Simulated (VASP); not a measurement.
# NbB2 (P6/mmm) in VASP: a series of runs

Runs on NbB2. Level: PBEsol. Tasks: relaxation of shape and atoms at fixed volume, relaxation of cell and atoms.

Everything below comes from runs of VASP 6.6.1. Logs are shortened: lines on timing, memory, paths and dates and some standing lists are left out, and cuts for length are marked.

## Step 1: The cell of the first run

The structure is hexagonal, space group P6/mmm (No. 191). The conventional cell has a = 3.036 Å, b = 3.036 Å, c = 3.214 Å, α = 90.00°, β = 90.00°, γ = 120.00°. Within 3.3 Å of Nb (site symmetry 6/mmm) lie 12 B at 2.38 Å and 8 Nb at 3.04 to 3.21 Å. Within 2.4 Å of B (site symmetry -6m2) lie 3 B at 1.75 Å and 6 Nb at 2.38 Å.

## Step 2: Relaxation of shape and atoms at fixed volume, PBEsol (8.55 Å³/atom)

Input file INCAR:

```
SYSTEM = NbB2
ALGO = Normal
EDIFF = 1E-6
EDIFFG = -0.01
ENCUT = 600
GGA = PS
IBRION = 2
ISIF = 4
ISMEAR = 0
LASPH = .True.
LCHARG = .False.
LREAL = .False.
LWAVE = .False.
NELM = 100
NSW = 50
PREC = Accurate
SIGMA = 0.1
```

Input file KPOINTS:

```
k-points
0
Gamma
  18 18 12
  0 0 0
```

Input file POSCAR:

```
NbB2
1.0
    3.0360871758      0.0000000000      0.0000000000
   -1.5180435879      2.6293286224      0.0000000000
    0.0000000000      0.0000000000      3.2138003220
Nb B
1 2
Direct
    0.0000000000      0.0000000000      0.0000000000
    0.3333333333      0.6666666667      0.5000000000
    0.6666666667      0.3333333333      0.5000000000
```

Potentials or basis: VASP PAW PBE potentials, release 64 (Nb_sv, B).

Started as:

```bash
$ cat potpaw_PBE.64/Nb_sv/POTCAR potpaw_PBE.64/B/POTCAR > POTCAR
$ mpirun -np 1 vasp_std > vasp.out
```

OUTCAR:

```text
SYSTEM = NbB2
   EDIFF = 1E-6
   EDIFFG = -0.01
   ENCUT = 600
   GGA = PS
   IBRION = 2
   ISIF = 4
   ISMEAR = 0
   LASPH = .True.
   LREAL = .False.
   NELM = 100
   NSW = 50
   PREC = Accurate

 ion  position               nearest neighbor table
   1  0.000  0.000  0.000-   2 2.38   3 2.38   2 2.38   3 2.38   3 2.38   3 2.38   2 2.38   2 2.38
                             3 2.38   3 2.38   2 2.38   2 2.38
   2  0.333  0.667  0.500-   3 1.75   3 1.75   3 1.75   1 2.38   1 2.38   1 2.38   1 2.38   1 2.38
                             1 2.38
   3  0.667  0.333  0.500-   2 1.75   2 1.75   2 1.75   1 2.38   1 2.38   1 2.38   1 2.38   1 2.38
                             1 2.38

  LATTYP: Found a hexagonal cell.
 ALAT       =     3.0360871758
 C/A-ratio  =     1.0585336112

  Lattice vectors:

 A1 = (   3.0360871758,   0.0000000000,   0.0000000000)
 A2 = (  -1.5180435879,   2.6293286224,   0.0000000000)
 A3 = (   0.0000000000,   0.0000000000,   3.2138003220)

Analysis of symmetry for initial positions (statically):
=====================================================================
 Subroutine PRICEL returns:
 Original cell was already a primitive cell.

 Routine SETGRP: Setting up the symmetry group for a
 hexagonal supercell.

 Subroutine GETGRP returns: Found 24 space group operations
 (whereof 24 operations were pure point group operations)
 out of a pool of 24 trial point group operations.

The static configuration has the point symmetry D_6h.

Analysis of symmetry for dynamics (positions and initial velocities):
=====================================================================
 Subroutine PRICEL returns:
 Original cell was already a primitive cell.

 Routine SETGRP: Setting up the symmetry group for a
 hexagonal supercell.

 Subroutine GETGRP returns: Found 24 space group operations
 (whereof 24 operations were pure point group operations)
 out of a pool of 24 trial point group operations.

The dynamic configuration has the point symmetry D_6h.

 Subroutine INISYM returns: Found 24 space group operations
 (whereof 24 operations are pure point group operations),
 and found     1 'primitive' translations

----------------------------------------------------------------------------------------

                                     Primitive cell
[... 156 lines left out ...]
  energy-cutoff  :      600.00
  volume of cell :       25.66
      direct lattice vectors                 reciprocal lattice vectors
     3.036087176  0.000000000  0.000000000     0.329371307  0.190162613  0.000000000
    -1.518043588  2.629328622  0.000000000     0.000000000  0.380325225  0.000000000
     0.000000000  0.000000000  3.213800322     0.000000000  0.000000000  0.311158099

 POSITION                                       TOTAL-FORCE (eV/Angst)
 -----------------------------------------------------------------------------------
      0.00000      0.00000      0.00000        -0.000000     -0.000000      0.000000
     -0.00000      1.75289      1.60690         0.000000     -0.000000      0.000000
      1.51804      0.87644      1.60690        -0.000000      0.000000      0.000000
 -----------------------------------------------------------------------------------
    total drift:                               -0.000000      0.000000     -0.000000

  FREE ENERGIE OF THE ION-ELECTRON SYSTEM (eV)
  ---------------------------------------------------
  free  energy   TOTEN  =       -27.3079871062 eV

  energy  without entropy=      -27.3034213135  energy(sigma->0) =      -27.30570421

--------------------------------------- Ionic step        2  -------------------------------------------

 number of electron      19.0000000 magnetization

 Free energy of the ion-electron system (eV)
  ---------------------------------------------------
  ext. energy  EPLUGINS =         0.00000000
  ---------------------------------------------------
  free energy    TOTEN  =       -27.30819213 eV

  energy without entropy =      -27.30365426  energy(sigma->0) =      -27.30592320

 E-fermi :  13.5533     XC(G=0): -13.5487

 val. band max:       13.5471946769   @ k =   0.2222  -0.0000   0.2500
 cond. band min:      13.5622006775   @ k =   0.1667   0.1111   0.4167
 fundamental gap:      0.0150060006
 Fermi energy:        13.5533481705

 k-point     1 :       0.0000    0.0000    0.0000
  band No.  band energies     occupation
      1     -42.0406      2.00000
      2     -18.2724      2.00000
      3     -17.7602      2.00000
      4     -17.7602      2.00000
      5      -1.2280      2.00000
      6       8.7828      2.00000
      7       8.7828      2.00000
      8       8.8601      2.00000
      9      10.4113      2.00000
     10      14.9457      0.00000
     11      14.9457      0.00000
     12      17.0698      0.00000
     13      17.0698      0.00000
[... 354 lines left out ...]
  band No.  band energies     occupation
      1     -41.9225      2.00000
      2     -18.6407      2.00000
      3     -18.1060      2.00000
      4     -18.0422      2.00000
      5       2.3352      2.00000
      6       4.0586      2.00000
      7       7.4447      2.00000
      8       8.2141      2.00000
      9      10.3199      2.00000
     10      12.4787      2.00000
     11      15.1639      0.00000
     12      16.7738      0.00000
     13      17.2268      0.00000

 [... further k-points ...]
[... 5 lines left out ...]
  --------------------------------------------------------------------------------------
  -------------------------------------------------------------------------------------
  Total        3.3495338      3.3495338      3.3302051      0.0000000     -0.0000000      0.0000000
  in kB      209.1784560    209.1784561    207.9713749      0.0000000     -0.0000000      0.0000000
  external PRESSURE =     208.7760957 kB  Pullay stress =       0.0000000 kB

 VOLUME and BASIS-vectors are now :
 -----------------------------------------------------------------------------
  energy-cutoff  :      600.00
  volume of cell :       25.66
      direct lattice vectors                 reciprocal lattice vectors
     3.039166858 -0.000000000  0.000000000     0.329037544  0.189969915  0.000000000
    -1.519583429  2.631995705  0.000000000     0.000000000  0.379939830 -0.000000000
    -0.000000000  0.000000000  3.207290335    -0.000000000 -0.000000000  0.311789672

 POSITION                                       TOTAL-FORCE (eV/Angst)
 -----------------------------------------------------------------------------------
      1.51958      2.63200      0.00000        -0.000000     -0.000000      0.000000
     -0.00000      1.75466      1.60365         0.000000      0.000000      0.000000
      1.51958      0.87733      1.60365        -0.000000      0.000000      0.000000
 -----------------------------------------------------------------------------------
    total drift:                                0.000000     -0.000000     -0.000000

  FREE ENERGIE OF THE ION-ELECTRON SYSTEM (eV)
  ---------------------------------------------------
  free  energy   TOTEN  =       -27.3081921331 eV

  energy  without entropy=      -27.3036542637  energy(sigma->0) =      -27.30592320

 reached required accuracy - stopping structural energy minimisation
```

OSZICAR:

```text
N       E                     dE             d eps       ncg     rms          rms(c)
DAV:   1     0.169655476602E+03    0.16966E+03   -0.11078E+04  6734   0.163E+03
DAV:   2    -0.193584586845E+02   -0.18901E+03   -0.18439E+03  7602   0.527E+02
DAV:   3    -0.300961702855E+02   -0.10738E+02   -0.10348E+02 10348   0.980E+01
DAV:   4    -0.306075346584E+02   -0.51136E+00   -0.50778E+00 10344   0.211E+01
[... 11 lines left out ...]
DAV:   1    -0.273087159333E+02   -0.72896E-03   -0.34718E-02  7104   0.221E+00    0.137E-01
DAV:   2    -0.273083301379E+02    0.38580E-03   -0.15036E-03  8589   0.395E-01    0.722E-02
DAV:   3    -0.273081927264E+02    0.13741E-03   -0.47311E-04  9411   0.208E-01    0.945E-03
DAV:   4    -0.273081923862E+02    0.34017E-06   -0.15907E-05  8301   0.419E-02    0.579E-03
DAV:   5    -0.273081921331E+02    0.25314E-06   -0.82274E-07  5653   0.106E-02
   2 F= -.27308192E+02 E0= -.27305923E+02  d E =-.205027E-03
```

CONTCAR:

```text
NbB2
   1.00000000000000
     3.0391668578633357   -0.0000000000000000    0.0000000000000000
    -1.5195834289316679    2.6319957053083112    0.0000000000000000
    -0.0000000000000000    0.0000000000000000    3.2072903349102098
  Nb              B
     1     2
Direct
     1.0000000000000000    1.0000000000000000    0.0000000000000000
     0.3333333332999970    0.6666666667000030    0.5000000000000000
     0.6666666667000030    0.3333333332999970    0.5000000000000000

  0.00000000E+00  0.00000000E+00  0.00000000E+00
  0.00000000E+00  0.00000000E+00  0.00000000E+00
  0.00000000E+00  0.00000000E+00  0.00000000E+00
```

Wall time 79 s (1 thread of Intel Xeon Platinum 8488C (Sapphire Rapids), shared host); peak memory 0.23 GiB.

What came out:

```yaml
Free_energy: -27.3082 eV
Energy_gained_by_relaxing: 0.1 meV/atom
Ionic_steps: 2
Pressure_after_relaxing: 20.9 GPa
Band_gap_on_the_k_mesh: zero (an odd number of electrons rules out a gap without spin polarisation)
```

Stress tensor (GPa, compression positive):
```
20.92  0.00  0.00
 0.00 20.92  0.00
 0.00  0.00 20.80
```

Step by step:
```csv
step,energy change (eV),largest force (eV/Å),pressure (GPa),volume (Å³)
1,0.0000,0.0000,20.94,25.66
2,-0.0002,0.0000,20.88,25.66
```

Final structure:
```
Nb B
1.0
     3.03917    0.00000    0.00000
    -1.51958    2.63200    0.00000
     0.00000    0.00000    3.20729
Nb B
1 2
Direct
  0.00000 0.00000 0.00000
  0.33333 0.66667 0.50000
  0.66667 0.33333 0.50000
```

Levels at points of the mesh, in eV from the Fermi level:
```
           k point  band 5  band 6  band 7  band 8  band 9  band 10  band 11  band 12  band 13
(0.00, 0.00, 0.00)  -14.78   -4.77   -4.77   -4.69   -3.14     1.39     1.39     3.52     3.52
(0.50, 0.00, 0.00)  -11.05   -9.97   -5.54   -4.91   -4.50     0.37     1.80     2.74     3.45
(0.00, 0.00, 0.50)  -12.06   -9.04   -2.20   -2.20   -2.09    -2.09    -1.33    -1.33     0.95
(0.50, 0.00, 0.50)  -11.88   -8.34   -6.78   -6.29   -3.46     2.54     3.20     3.77     5.61
```

Caveat: the PAW data sets were made with another functional, which shifts forces and pressure a little.

[end of part 1 of 2]
